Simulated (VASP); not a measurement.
**Band gap of SrWO4: cutoff, mesh and cell**

Aim: test what besides the functional moves the gap of SrWO4. The starting structure is a computed structure from the Materials Project. The atoms were first relaxed with LDA in that cell, in a run that isn't shown, and the relaxed structure is the one below.

Calculated with VASP 6.6.1; Kohn-Sham DFT with plane waves and PAW; LDA.

## Step 1: The starting structure

Symmetry: I4_1/a, No. 88, tetragonal system. The conventional cell has a = 5.440 Å, b = 5.440 Å, c = 11.940 Å, α = 90.00°, β = 90.00°, γ = 90.00°. W has 4 O at 1.79 Å nearest. Nearest to Sr lie 8 O at 2.58 to 2.62 Å. Nearest to O lie 1 W at 1.79 Å and 2 Sr at 2.58 to 2.62 Å. Farther neighbours and most contacts between anions are not listed.

As a file:

```xyz
12
Lattice="-2.7201 2.7201 5.9699 2.7201 -2.7201 5.9699 2.7201 2.7201 -5.9699" Properties=species:S:1:pos:R:3 pbc="T T T"
W     0.0000    0.0000    5.9699
W     2.7201    0.0000    2.9850
Sr    0.0000    0.0000    0.0000
Sr    0.0000    2.7201    2.9850
O     1.4402    0.7724    1.9949
O     1.9477    1.4402   -0.9901
O     0.7724    1.2799    4.9798
O     4.0000   -0.7724    1.9949
O     1.4402    3.4925    0.9901
O     1.9477   -1.2799    3.9751
O     3.4925    1.2799    3.9751
O     1.2799   -0.7724    6.9600
```

## Step 2: Reference bands

Contents of INCAR:

```
SYSTEM = SrWO4
PREC = Accurate
ENCUT = 460
EDIFF = 1E-06
NELM = 100
ISMEAR = 0
SIGMA = 0.03
LREAL = .FALSE.
ALGO = Normal
GGA = CA
NBANDS = 68
LASPH = .TRUE.
LORBIT = 11
LWAVE = .FALSE.
LCHARG = .FALSE.
KPAR = 16
```

Contents of POSCAR:

```
SrWO4
1.0
   -2.7201121709      2.7201121709      5.9699255756
    2.7201121709     -2.7201121709      5.9699255756
    2.7201121709      2.7201121709     -5.9699255756
W Sr O
2 2 8
Direct
    0.5000000000      0.5000000000      0.0000000000
    0.2500000000      0.7500000000      0.5000000000
    0.0000000000      0.0000000000      0.0000000000
    0.7500000000      0.2500000000      0.5000000000
    0.3090560493      0.4318048620      0.4067086559
    0.1818048620      0.2750962061      0.6227488127
    0.6523473934      0.5590560493      0.3772511873
    0.0250962061      0.9023473934      0.5932913441
    0.7249037939      0.3476526066      0.9067086559
    0.0976526066      0.6909439507      0.1227488127
    0.5681951380      0.9749037939      0.8772511873
    0.4409439507      0.8181951380      0.0932913441
```

Contents of KPOINTS:

```
Automatic mesh
0
Gamma
6 6 6
0 0 0
```

Contents of KPOINTS_OPT:

```
Line mode
8
Line-mode
Reciprocal
  0.00000000   0.00000000   0.00000000 GAMMA
  0.00000000   0.00000000   0.50000000 X

  0.00000000   0.00000000   0.50000000 X
 -0.10380202   0.10380202   0.50000000 Y

 -0.10380202   0.10380202   0.50000000 Y
 -0.30190101   0.30190101   0.30190101 S

 -0.30190101   0.30190101   0.30190101 S
  0.00000000   0.00000000   0.00000000 GAMMA

  0.00000000   0.00000000   0.00000000 GAMMA
  0.50000000   0.50000000  -0.50000000 Z

  0.50000000   0.50000000  -0.50000000 Z
  0.30190101   0.69809899  -0.30190101 S1

  0.30190101   0.69809899  -0.30190101 S1
  0.00000000   0.50000000   0.00000000 N

  0.00000000   0.50000000   0.00000000 N
  0.25000000   0.25000000   0.25000000 P

  0.25000000   0.25000000   0.25000000 P
  0.50000000   0.50000000  -0.10380202 Y1

  0.50000000   0.50000000  -0.10380202 Y1
  0.50000000   0.50000000  -0.50000000 Z

  0.00000000   0.00000000   0.50000000 X
  0.25000000   0.25000000   0.25000000 P
```

The projector-augmented-wave data sets are W, Sr_sv and O (LDA family, release 64).

The run is started by

```console
> mpirun -np 16 vasp_std
```

What it wrote:

```text
[banner, memory and clock lines left out]
running   16 mpi-ranks, on    1 nodes
 distrk:  each k-point on    1 cores,   16 groups
 distr:  one band on    1 cores,    1 groups

 POSCAR found type information on POSCAR W SrO
 POSCAR found :  3 types and      12 ions
|                                                                             |
|           W    W    AA    RRRRR   N    N  II  N    N   GGGG   !!!           |
|           W    W   A  A   R    R  NN   N  II  NN   N  G    G  !!!           |
|           W    W  A    A  R    R  N N  N  II  N N  N  G       !!!           |
|           W WW W  AAAAAA  RRRRR   N  N N  II  N  N N  G  GGG   !            |
|           WW  WW  A    A  R   R   N   NN  II  N   NN  G    G                |
|           W    W  A    A  R    R  N    N  II  N    N   GGGG   !!!           |
|                                                                             |
|     For optimal performance we recommend to set                             |
|       NCORE = 2 up to number-of-cores-per-socket                            |
|     NCORE specifies how many cores store one orbital (NPAR=cpu/NCORE).      |
|     This setting can greatly improve the performance of VASP for DFT.       |
|     The default, NCORE=1 might be grossly inefficient on modern             |
|     multi-core architectures or massively parallel machines. Do your        |
|     Unfortunately you need to use the default for GW and RPA                |
|     calculations (for HF NCORE is supported but not extensively tested      |
|     yet).                                                                   |
|                                                                             |

 LDA part: xc-table for (Slater(with rela. corr.)+CA(PZ))
 , standard interpolation
 POSCAR, INCAR and KPOINTS ok, starting setup
 FFT: planning ... GRIDC
 FFT: planning ... GRID_SOFT
 FFT: planning ... GRID
 WAVECAR not read
 entering main loop
       N       E                     dE             d eps       ncg     rms          rms(c)
DAV:   1     0.407730860238E+03    0.40773E+03   -0.37882E+04  4896   0.102E+03
DAV:   2    -0.100589344236E+03   -0.50832E+03   -0.48733E+03  6072   0.271E+02
DAV:   3    -0.130973623478E+03   -0.30384E+02   -0.30122E+02  6392   0.620E+01
DAV:   4    -0.131663353022E+03   -0.68973E+00   -0.68558E+00  7288   0.740E+00
DAV:   5    -0.131673507534E+03   -0.10155E-01   -0.10154E-01  6036   0.830E-01    0.835E+01
DAV:   6    -0.111681743797E+03    0.19992E+02   -0.66155E+01  5892   0.320E+01    0.258E+01
DAV:   7    -0.110242169049E+03    0.14396E+01   -0.10583E+01  5692   0.154E+01    0.277E+01
DAV:   8    -0.109750769254E+03    0.49140E+00   -0.10462E+00  6072   0.535E+00    0.722E+00
DAV:   9    -0.109685947730E+03    0.64822E-01   -0.12463E-01  5844   0.193E+00    0.317E+00
DAV:  10    -0.109689963207E+03   -0.40155E-02   -0.49114E-02  5940   0.863E-01    0.116E+00
DAV:  11    -0.109684259365E+03    0.57038E-02   -0.16653E-02  5900   0.575E-01    0.441E-01
DAV:  12    -0.109684344858E+03   -0.85493E-04   -0.83244E-04  5400   0.997E-02    0.438E-01
DAV:  13    -0.109684372597E+03   -0.27739E-04   -0.22669E-05  6476   0.207E-02    0.109E-01
DAV:  14    -0.109684367689E+03    0.49077E-05   -0.17246E-05  6848   0.204E-02    0.291E-02
DAV:  15    -0.109684366564E+03    0.11253E-05   -0.44350E-06  5872   0.101E-02    0.165E-02
DAV:  16    -0.109684365877E+03    0.68668E-06   -0.10649E-06  3592   0.491E-03
   1 F= -.10968437E+03 E0= -.10968437E+03  d E =-.280657E-23
 Start KPOINTS_OPT (optional k-point list driver)
k-point batch [1-36\88]
       N       E                     dE             ncg
DAV:   1    -0.374092643369E+04   -0.50468E+05     4896
DAV:   2    -0.208449186540E+05   -0.17104E+05     5836
DAV:   3    -0.219640344923E+05   -0.11191E+04     6360
DAV:   4    -0.219942650906E+05   -0.30231E+02     7292
DAV:   5    -0.219946801674E+05   -0.41508E+00     6100
DAV:   6    -0.219946855361E+05   -0.53687E-02     6452
DAV:   7    -0.219946855974E+05   -0.61288E-04     6296
DAV:   8    -0.219946855985E+05   -0.11352E-05     4620
DAV:   9    -0.219946855987E+05   -0.15283E-06     3576
[...]
k-point batch [73-88\88]
       N       E                     dE             ncg
DAV:   1     0.342184469813E+05   -0.30135E+05     2176
DAV:   2     0.266107488576E+05   -0.76077E+04     2644
DAV:   3     0.261242316766E+05   -0.48652E+03     2768
DAV:   4     0.261117092391E+05   -0.12522E+02     3176
DAV:   5     0.261115438916E+05   -0.16535E+00     2644
DAV:   6     0.261115424412E+05   -0.14505E-02     2744
DAV:   7     0.261115424186E+05   -0.22543E-04     2728
DAV:   8     0.261115424182E+05   -0.40148E-06     1912
```

The job ended after 3.1 min (16 MPI ranks of AMD EPYC 7R43, shared host; peak memory 11 GiB).

Lines that name or quote the potential files are left out of all logs, and their timing lines are given in words.

From OUTCAR (step 2):

```text
ion  position               nearest neighbor table
   1  0.500  0.500  0.000-   6 1.79   9 1.79  12 1.79   7 1.79   3 3.85   3 3.85   3 3.85   3 3.85
                             4 4.04   4 4.04   4 4.04   4 4.04
   2  0.250  0.750  0.500-   5 1.79   8 1.79  11 1.79  10 1.79   4 3.85   4 3.85   4 3.85   4 3.85
                             3 4.04   3 4.04   3 4.04   3 4.04
   3  0.000  0.000  0.000-   5 2.58   8 2.58  10 2.58  11 2.58   6 2.62   9 2.62  12 2.62   7 2.62
                             1 3.85   1 3.85   1 3.85   1 3.85   4 4.04   4 4.04   2 4.04   2 4.04
   4  0.750  0.250  0.500-   6 2.58   7 2.58   9 2.58  12 2.58   8 2.62  10 2.62   5 2.62  11 2.62
                             2 3.85   2 3.85   2 3.85   2 3.85   1 4.04   1 4.04   3 4.04   3 4.04
   5  0.309  0.432  0.407-   2 1.79   3 2.58   4 2.62
   6  0.182  0.275  0.623-   1 1.79   4 2.58   3 2.62
   7  0.652  0.559  0.377-   1 1.79   4 2.58   3 2.62
   8  0.025  0.902  0.593-   2 1.79   3 2.58   4 2.62
   9  0.725  0.348  0.907-   1 1.79   4 2.58   3 2.62
  10  0.098  0.691  0.123-   2 1.79   3 2.58   4 2.62
  11  0.568  0.975  0.877-   2 1.79   3 2.58   4 2.62
  12  0.441  0.818  0.093-   1 1.79   4 2.58   3 2.62

  LATTYP: Found a body centered tetragonal cell.
 ALAT       =     5.4402243418
 C/A-ratio  =     2.1947350699

 Subroutine GETGRP returns: Found  8 space group operations
 (whereof  4 operations were pure point group operations)

The static configuration has the point symmetry S_4 .
 The point group associated with its full space group is C_4h.

 Found     36 irreducible k-points:

   k-points           NKPTS =     36   k-points in BZ     NKDIM =     36   number of bands    NBANDS=     68

   dimension x,y,z NGX =    50 NGY =   50 NGZ =   50
   dimension x,y,z NGXF=   100 NGYF=  100 NGZF=  100

   ENCUT  =  460.0 eV  33.81 Ry    5.81 a.u.  12.42 12.42 12.42*2*pi/ulx,y,z

   NELECT =      80.0000    total number of electrons

 k-points in reciprocal lattice and weights: Automatic mesh
   0.00000000  0.00000000  0.00000000       0.005
   0.16666667  0.00000000  0.00000000       0.037
   0.33333333 -0.00000000  0.00000000       0.037
   0.50000000 -0.00000000  0.00000000       0.019
   0.16666667  0.16666667  0.00000000       0.037
   0.33333333  0.16666667  0.00000000       0.037
  -0.33333333 -0.16666667  0.50000000       0.037
   0.50000000  0.16666667  0.00000000       0.037
   0.50000000 -0.16666667 -0.33333333       0.037
[...]
-0.33333333 -0.33333333  0.33333333       0.009
   0.50000000  0.50000000  0.50000000       0.005

 average (electrostatic) potential at core
       1 -45.0111       2 -45.0111       3 -36.7995       4 -36.7995       5 -73.8828
       6 -73.8828       7 -73.8828       8 -73.8828       9 -73.8828      10 -73.8828
      11 -73.8828      12 -73.8828

 E-fermi :   0.6329

 k-point     1 :       0.0000    0.0000    0.0000
  band No.  band energies     occupation
    ...
     36      -0.4322      2.00000
     37      -0.3149      2.00000
     38       0.1290      2.00000
     39       0.4306      2.00000
     40       0.4306      2.00000
     41       4.7250      0.00000
     42       5.0953      0.00000
     43       5.3431      0.00000
     44       5.4168      0.00000
     45       5.9088      0.00000
    ...

 k-point     2 :       0.1667    0.0000    0.0000
  band No.  band energies     occupation
    ...
     36      -0.3573      2.00000
     37      -0.2962      2.00000
     38       0.1366      2.00000
     39       0.3515      2.00000
     40       0.3686      2.00000
     41       4.7980      0.00000
     42       5.1101      0.00000
     43       5.3131      0.00000
     44       5.4370      0.00000
     45       6.1773      0.00000
    ...

 k-point     3 :       0.3333   -0.0000    0.0000
  band No.  band energies     occupation
    ...
     36      -0.1718      2.00000
     37      -0.1402      2.00000
     38       0.0434      2.00000
     39       0.2103      2.00000
     40       0.2851      2.00000
     41       4.9691      0.00000
     42       5.1784      0.00000
     43       5.2250      0.00000
     44       5.4234      0.00000
     45       6.4469      0.00000
    ...

  Total       -5.5441033     -5.5441033     -5.6417187     -0.0000000     -0.0000000      0.0000000
  in kB      -50.2735279    -50.2735279    -51.1586975     -0.0000001     -0.0000000      0.0000000
  external PRESSURE =     -50.5685844 kB  Pullay stress =       0.0000000 kB

  energy-cutoff  :      460.00
  volume of cell :      176.69
      direct lattice vectors                 reciprocal lattice vectors
    -2.720112171  2.720112171  5.969925576     0.000000000  0.183815949  0.083753138
     2.720112171 -2.720112171  5.969925576     0.183815949  0.000000000  0.083753138
     2.720112171  2.720112171 -5.969925576     0.183815949  0.183815949  0.000000000

 POSITION                                       TOTAL-FORCE (eV/Angst)
 -----------------------------------------------------------------------------------
      0.00000      0.00000      5.96993        -0.000000      0.000000      0.000000
      2.72011      0.00000      2.98496        -0.000000     -0.000000      0.000000
      0.00000      0.00000      0.00000        -0.000000     -0.000000      0.000000
      0.00000      2.72011      2.98496        -0.000000      0.000000      0.000000
      1.44018      0.77240      1.99486         0.000103     -0.006463     -0.007102
      1.94771      1.44018     -0.99010         0.006463      0.000103     -0.007102
      0.77240      1.27993      4.97983        -0.006463     -0.000103     -0.007102
      4.00004     -0.77240      1.99486        -0.000103      0.006463     -0.007102
      1.44018      3.49251      0.99010         0.000103     -0.006463      0.007102
      1.94771     -1.27993      3.97506         0.006463      0.000103      0.007102
      3.49251      1.27993      3.97506        -0.006463     -0.000103      0.007102
      1.27993     -0.77240      6.96002        -0.000103      0.006463      0.007102
 -----------------------------------------------------------------------------------
    total drift:                                0.000000     -0.000000      0.000000

  FREE ENERGIE OF THE ION-ELECTRON SYSTEM (eV)
  ---------------------------------------------------
  free  energy   TOTEN  =      -109.6843658771 eV

  energy  without entropy=     -109.6843658771  energy(sigma->0) =     -109.68436588

 total charge
# of ion       s       p       d       tot
------------------------------------------
    1        0.792   1.001   4.553   6.346
    2        0.792   1.001   4.553   6.346
    3        1.998   5.783   0.185   7.966
    4        1.998   5.783   0.185   7.966
    5        1.570   3.444   0.000   5.014
    6        1.570   3.444   0.000   5.014
    7        1.570   3.444   0.000   5.014
    8        1.570   3.444   0.000   5.014
    9        1.570   3.444   0.000   5.014
   10        1.570   3.444   0.000   5.014
   11        1.570   3.444   0.000   5.014
   12        1.570   3.444   0.000   5.014
--------------------------------------------------
tot         18.140  41.117   9.476  68.733

[... 3 further parts left out ...]
```

Spin-orbit coupling is off here; with elements this heavy it can split and shift levels by tenths of an eV. At this level the cell is under a tension of 5.1 GPa, so at these settings it is away from equilibrium. The data set W keeps the semicore shell frozen, which is cheaper and a little less accurate.

The reference gap is 4.294 eV.

[end of part 1 of 2]

[Lines on the potential files, build, host, timing and source positions are cut from VASP's logs without a mark.]

[Logs are printed without paths, hosts, clocks, repeated set-up lines and the standing remarks that a program may print on its own settings, such as how far it seeks lower states.]

[Hosts, paths, dates, database ids (printed as entryN), source tags and the programs' standing remarks are cut or masked in the printed files.]
